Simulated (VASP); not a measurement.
# AgAu3 in VASP: notebook

Runs on AgAu3. Level: PBEsol. Tasks: single point.

Program: VASP 6.6.1. These are calculated values, not measurements. Logs are shortened: lines on timing, memory, paths and dates and some standing lists are left out, and cuts for length are marked.

**1. The cell of the first run**

Symmetry: Pm-3m, No. 221, cubic system. Conventional cell: a = 4.202 Å, b = 4.202 Å, c = 4.202 Å, α = 90.00°, β = 90.00°, γ = 90.00°. Within 3.9 Å of Au (site symmetry 4/mmm) lie 8 Au at 2.97 Å and 4 Ag at 2.97 Å. Within 3.9 Å of Ag (site symmetry m-3m) lie 12 Au at 2.97 Å.

**2. Single point, PBEsol (volume scaled by 1.06)**

File INCAR:

```
ALGO = Normal
EDIFF = 1E-7
ENCUT = 520
GGA = PS
ISIF = 2
ISMEAR = -1
LASPH = T
LCHARG = T
LELF = T
LREAL = F
LVHAR = T
LWAVE = F
NBANDS = 30
NELM = 80
PREC = Accurate
SIGMA = 0.05
```

File KPOINTS:

```
k-points
0
Gamma
  7 7 7
```

File POSCAR:

```
AgAu3
1.0
    4.2024683675      0.0000000000      0.0000000000
    0.0000000000      4.2024683675      0.0000000000
    0.0000000000      0.0000000000      4.2024683675
Au Ag
3 1
Direct
    0.0000000000      0.0000000000      0.5000000000
    0.0000000000      0.5000000000      0.0000000000
    0.5000000000      0.0000000000      0.0000000000
    0.5000000000      0.5000000000      0.5000000000
```

Potentials or basis: VASP PAW PBE potentials, release 64 (Au, Ag).

Started as:

```
$ cat potpaw_PBE.64/Au/POTCAR potpaw_PBE.64/Ag/POTCAR > POTCAR
$ mpirun -np 1 vasp_std > vasp.out
```

OUTCAR:

```text
EDIFF = 1E-7
   ENCUT = 520
   GGA = PS
   ISIF = 2
   ISMEAR = -1
   LASPH = T
   LREAL = F
   NELM = 80
   PREC = Accurate

 ion  position               nearest neighbor table
   1  0.000  0.000  0.500-   2 2.97   3 2.97   4 2.97   2 2.97   3 2.97   2 2.97   4 2.97   2 2.97
                             3 2.97   4 2.97   3 2.97   4 2.97
   2  0.000  0.500  0.000-   1 2.97   3 2.97   4 2.97   1 2.97   4 2.97   1 2.97   3 2.97   1 2.97
                             3 2.97   4 2.97   4 2.97   3 2.97
   3  0.500  0.000  0.000-   1 2.97   2 2.97   4 2.97   1 2.97   4 2.97   2 2.97   4 2.97   4 2.97
                             1 2.97   2 2.97   1 2.97   2 2.97
   4  0.500  0.500  0.500-   1 2.97   2 2.97   3 2.97   2 2.97   3 2.97   1 2.97   3 2.97   3 2.97
                             1 2.97   2 2.97   2 2.97   1 2.97

  LATTYP: Found a simple cubic cell.
 ALAT       =     4.2024683675

  Lattice vectors:

 A1 = (   4.2024683675,   0.0000000000,   0.0000000000)
 A2 = (   0.0000000000,   4.2024683675,   0.0000000000)
 A3 = (   0.0000000000,   0.0000000000,   4.2024683675)

Analysis of symmetry for initial positions (statically):
=====================================================================
 Subroutine PRICEL returns:
 Original cell was already a primitive cell.

 Routine SETGRP: Setting up the symmetry group for a
 simple cubic supercell.

 Subroutine GETGRP returns: Found 48 space group operations
 (whereof 48 operations were pure point group operations)
 out of a pool of 48 trial point group operations.

The static configuration has the point symmetry O_h .

Analysis of symmetry for dynamics (positions and initial velocities):
=====================================================================
 Subroutine PRICEL returns:
 Original cell was already a primitive cell.

 Routine SETGRP: Setting up the symmetry group for a
 simple cubic supercell.

 Subroutine GETGRP returns: Found 48 space group operations
 (whereof 48 operations were pure point group operations)
 out of a pool of 48 trial point group operations.

The dynamic configuration has the point symmetry O_h .

 Subroutine INISYM returns: Found 48 space group operations
 (whereof 48 operations are pure point group operations),
 and found     1 'primitive' translations

----------------------------------------------------------------------------------------

                                     Primitive cell

  volume of cell :      74.2187

  direct lattice vectors                    reciprocal lattice vectors
     4.202468367  0.000000000  0.000000000     0.237955390  0.000000000  0.000000000
     0.000000000  4.202468367  0.000000000     0.000000000  0.237955390  0.000000000
     0.000000000  0.000000000  4.202468367     0.000000000  0.000000000  0.237955390

  length of vectors
     4.202468367  4.202468367  4.202468367     0.237955390  0.237955390  0.237955390

  position of ions in fractional coordinates (direct lattice)
     0.000000000  0.000000000  0.500000000
     0.000000000  0.500000000  0.000000000
     0.500000000  0.000000000  0.000000000
     0.500000000  0.500000000  0.500000000

  ion indices of the primitive-cell ions
   primitive index   ion index
                 1           1
                 2           2
                 3           3
                 4           4

----------------------------------------------------------------------------------------

 KPOINTS: k-points

Automatic generation of k-mesh.
 Grid dimensions read from file:
 generate k-points for:    7    7    7

 Generating k-lattice:

  Cartesian coordinates                     Fractional coordinates (reciprocal lattice)
     0.033993627  0.000000000  0.000000000     0.142857143  0.000000000  0.000000000
     0.000000000  0.033993627  0.000000000     0.000000000  0.142857143  0.000000000
     0.000000000  0.000000000  0.033993627     0.000000000  0.000000000  0.142857143

  Length of vectors
     0.033993627  0.033993627  0.033993627

  Shift w.r.t. Gamma in fractional coordinates (k-lattice)
     0.000000000  0.000000000  0.000000000

 Subroutine IBZKPT returns following result:
 ===========================================

 Found     20 irreducible k-points:

 Following reciprocal coordinates:
            Coordinates               Weight
  0.000000  0.000000  0.000000      1.000000
  0.142857  0.000000  0.000000      6.000000
  0.285714  0.000000  0.000000      6.000000
  0.428571  0.000000  0.000000      6.000000
  0.142857  0.142857  0.000000     12.000000
  0.285714  0.142857  0.000000     24.000000
[... 12 lines left out ...]
  0.428571  0.428571  0.285714     24.000000
  0.428571  0.428571  0.428571      8.000000
   k-points           NKPTS =     20   k-points in BZ     NKDIM =     20   number of bands    NBANDS=     30
   number of dos      NEDOS =    301   number of ions     NIONS =      4
   total plane-waves  NPLWV =  32768
   dimension x,y,z NGX =    32 NGY =   32 NGZ =   32
   dimension x,y,z NGXF=    64 NGYF=   64 NGZF=   64
   ions per type =               3   1
   NGX,Y,Z   is equivalent  to a cutoff of  12.66, 12.66, 12.66 a.u.
   NGXF,Y,Z  is equivalent  to a cutoff of  25.32, 25.32, 25.32 a.u.
 SYSTEM =  unknown system
   PREC   = accura    normal or accurate (medium, high low for compatibility)
   ISTART =      0    job   : 0-new  1-cont  2-samecut
   ICHARG =      2    charge: 1-file 2-atom 10-const
   ISPIN  =      1    spin polarized calculation?
   LNONCOLLINEAR =      F non collinear calculations
   LSORBIT =      F    spin-orbit coupling
   LASPH  =      T    aspherical Exc in radial PAW
   ENCUT  =  520.0 eV  38.22 Ry    6.18 a.u.   7.81  7.81  7.81*2*pi/ulx,y,z
   NELM   =     80;   NELMIN=  2; NELMDL= -5     # of ELM steps
   EDIFF  = 0.1E-06   stopping-criterion for ELM
   LREAL  =      F    real-space projection
   EDIFFG = 0.1E-05   stopping-criterion for IOM
   NSW    =      0    number of steps for IOM
   IBRION =     -1    ionic relax: 0-MD 1-quasi-New 2-CG
   NFREE  =      0    steps in history (QN), initial steepest desc. (CG)
   ISIF   =      2    stress and relaxation
   ISYM   =      2    0-nonsym 1-usesym 2-fastsym
   POTIM  = 0.5000    time-step for ionic-motion
   TEBEG  =    0.0;   TEEND  =   0.0 temperature during run
   PSTRESS=    0.0 pullay stress
   NELECT =      44.0000    total number of electrons
   NUPDOWN=      -1.0000    fix difference up-down
   EMIN   =  10.00;   EMAX   =-10.00  energy-range for DOS
   EFERMI =   0.00;   METHOD = LEGACY
   ISMEAR =    -1;   SIGMA  =   0.05  broadening in eV -4-tet -1-fermi 0-gaus
   EFERMI_NEDOS =   21; number of points for ismear=-14 and -15
   IALGO  =     38    algorithm
   IMIX   =      4    mixing-type and parameters
     AMIX     =   0.40;   BMIX     =  1.00
     AMIX_MAG =   1.60;   BMIX_MAG =  1.00
  volume/ion in A,a.u.               =      18.55       125.21
  Fermi-wavevector in a.u.,A,eV,Ry     =   1.375270  2.598883 25.733614  1.891367
  Thomas-Fermi vector in A             =   2.500621
   LORBIT       =      0    0 simple, 1 ext, 2 COOP (PROOUT), +10 PAW based schemes
   GGA     = PS    functional components
   LHFCALC =     F    Hartree Fock is set to
   AEXX    =    0.0000 exact exchange contribution
   IVDW    =     0    specifies the selected vdW correction
   LEPSILON=     F    determine dielectric tensor
   LRPA    =     F    only Hartree local field effects (RPA)
 non-spin polarized calculation
  energy-cutoff  :      520.00
  volume of cell :       74.22
 maximum number of plane-waves:      2009
 NGX is ok and might be reduce to    32
   NGX = 15   NGY = 15   NGZ = 15

 number of electron      44.0000020 magnetization

 Free energy of the ion-electron system (eV)
  ---------------------------------------------------
  ext. energy  EPLUGINS =         0.00000000
  ---------------------------------------------------
  free energy    TOTEN  =       -14.97970274 eV

  energy without entropy =      -14.96586555  energy(sigma->0) =      -14.97278415

 E-fermi :   7.5950     XC(G=0): -12.2687

 val. band max:        7.5631370547   @ k =   0.2857   0.2857   0.0000
 cond. band min:       7.6304457446   @ k =   0.4286   0.4286   0.4286
 fundamental gap:      0.0673086899
 Fermi energy:         7.5949811625

 k-point     1 :       0.0000    0.0000    0.0000
  band No.  band energies     occupation
      1      -0.9396      2.00000
      2       1.5313      2.00000
      3       1.5313      2.00000
      4       1.5350      2.00000
      5       1.7581      2.00000
      6       1.7581      2.00000
[... 22 lines left out ...]
     29      17.5146      0.00000
     30      17.5147      0.00000

 k-point     2 :       0.1429    0.0000    0.0000
  band No.  band energies     occupation
      1      -0.7263      2.00000
      2       1.6010      2.00000
      3       1.6603      2.00000
      4       1.6658      2.00000
      5       1.8297      2.00000
      6       1.8674      2.00000
[... 22 lines left out ...]
     29      17.1114      0.00000
     30      17.1114      0.00000

 k-point     3 :       0.2857    0.0000    0.0000
  band No.  band energies     occupation
      1      -0.1154      2.00000
      2       1.7398      2.00000
      3       1.9906      2.00000
      4       2.0191      2.00000
      5       2.0348      2.00000
      6       2.1937      2.00000
[... 22 lines left out ...]
     29      16.4030      0.00000
     30      16.9007      0.00000

 k-point     4 :       0.4286    0.0000    0.0000
  band No.  band energies     occupation
      1       0.7343      2.00000
      2       1.6671      2.00000
      3       2.3355      2.00000
      4       2.3427      2.00000
      5       2.3908      2.00000
      6       2.7153      2.00000
[... 22 lines left out ...]
     29      16.0130      0.00000
     30      16.6933      0.00000

 k-point     5 :       0.1429    0.1429    0.0000
  band No.  band energies     occupation
      1      -0.5195      2.00000
      2       1.7225      2.00000
      3       1.7403      2.00000
      4       1.7534      2.00000
      5       1.9304      2.00000
      6       1.9393      2.00000
[... 22 lines left out ...]
     29      17.4617      0.00000
     30      17.5460      0.00000
[... 394 lines left out ...]
     29      19.2645      0.00000
     30      19.2645      0.00000

 k-point    18 :       0.4286    0.2857    0.2857
  band No.  band energies     occupation
      1       1.2750      2.00000
      2       1.7018      2.00000
      3       1.9361      2.00000
      4       2.1021      2.00000
      5       3.0168      2.00000
      6       3.0273      2.00000
[... 22 lines left out ...]
     29      19.9090      0.00000
     30      20.0001      0.00000

 k-point    19 :       0.4286    0.4286    0.2857
  band No.  band energies     occupation
      1       1.3596      2.00000
      2       1.5633      2.00000
      3       1.6426      2.00000
      4       1.9098      2.00000
      5       3.1741      2.00000
      6       3.2381      2.00000
[... 22 lines left out ...]
     29      20.6664      0.00000
     30      21.5891      0.00000

 k-point    20 :       0.4286    0.4286    0.4286
  band No.  band energies     occupation
      1       1.2519      2.00000
      2       1.3546      2.00000
      3       1.3546      2.00000
      4       1.6847      2.00000
      5       3.3181      2.00000
      6       3.3181      2.00000
[... 22 lines left out ...]
     29      21.9515      0.00000
     30      22.0201      0.00000

------------------------ aborting loop because EDIFF is reached ----------------------------------------

  FORCE on cell =-STRESS in cart. coord.  units (eV):
  Direction    XX          YY          ZZ          XY          YZ          ZX
  --------------------------------------------------------------------------------------
  -------------------------------------------------------------------------------------
  Total       -5.3485485     -5.3485485     -5.3485485      0.0000000     -0.0000000      0.0000000
  in kB     -115.4604275   -115.4604275   -115.4604275      0.0000000     -0.0000000      0.0000000
  external PRESSURE =    -115.4604275 kB  Pullay stress =       0.0000000 kB

 VOLUME and BASIS-vectors are now :
 -----------------------------------------------------------------------------
  energy-cutoff  :      520.00
  volume of cell :       74.22
      direct lattice vectors                 reciprocal lattice vectors
     4.202468367  0.000000000  0.000000000     0.237955390  0.000000000  0.000000000
     0.000000000  4.202468367  0.000000000     0.000000000  0.237955390  0.000000000
     0.000000000  0.000000000  4.202468367     0.000000000  0.000000000  0.237955390

 POSITION                                       TOTAL-FORCE (eV/Angst)
 -----------------------------------------------------------------------------------
      0.00000      0.00000      2.10123         0.000000      0.000000      0.000000
      0.00000      2.10123      0.00000         0.000000      0.000000      0.000000
      2.10123      0.00000      0.00000         0.000000      0.000000      0.000000
      2.10123      2.10123      2.10123         0.000000      0.000000      0.000000
 -----------------------------------------------------------------------------------
    total drift:                                0.000000      0.000000     -0.000000

  FREE ENERGIE OF THE ION-ELECTRON SYSTEM (eV)
  ---------------------------------------------------
  free  energy   TOTEN  =       -14.9797027388 eV

  energy  without entropy=      -14.9658655521  energy(sigma->0) =      -14.97278415
```

Wall time 44 s (1 thread of AMD EPYC 9R45 (Zen 5), shared host); peak memory 0.16 GiB.

Results:

```
Free energy            : -14.9797 eV
Pressure               : -11.5 GPa
Band gap on the k mesh : zero (band 22 reaches 9.02 eV, above the bottom of band 23 at 7.40 eV)
```

Caveat: the PAW data sets were made with another functional, which shifts forces and pressure a little; spin-orbit coupling is left out, which moves the levels of the heavy elements.

(Continued in part 2 of 2.)
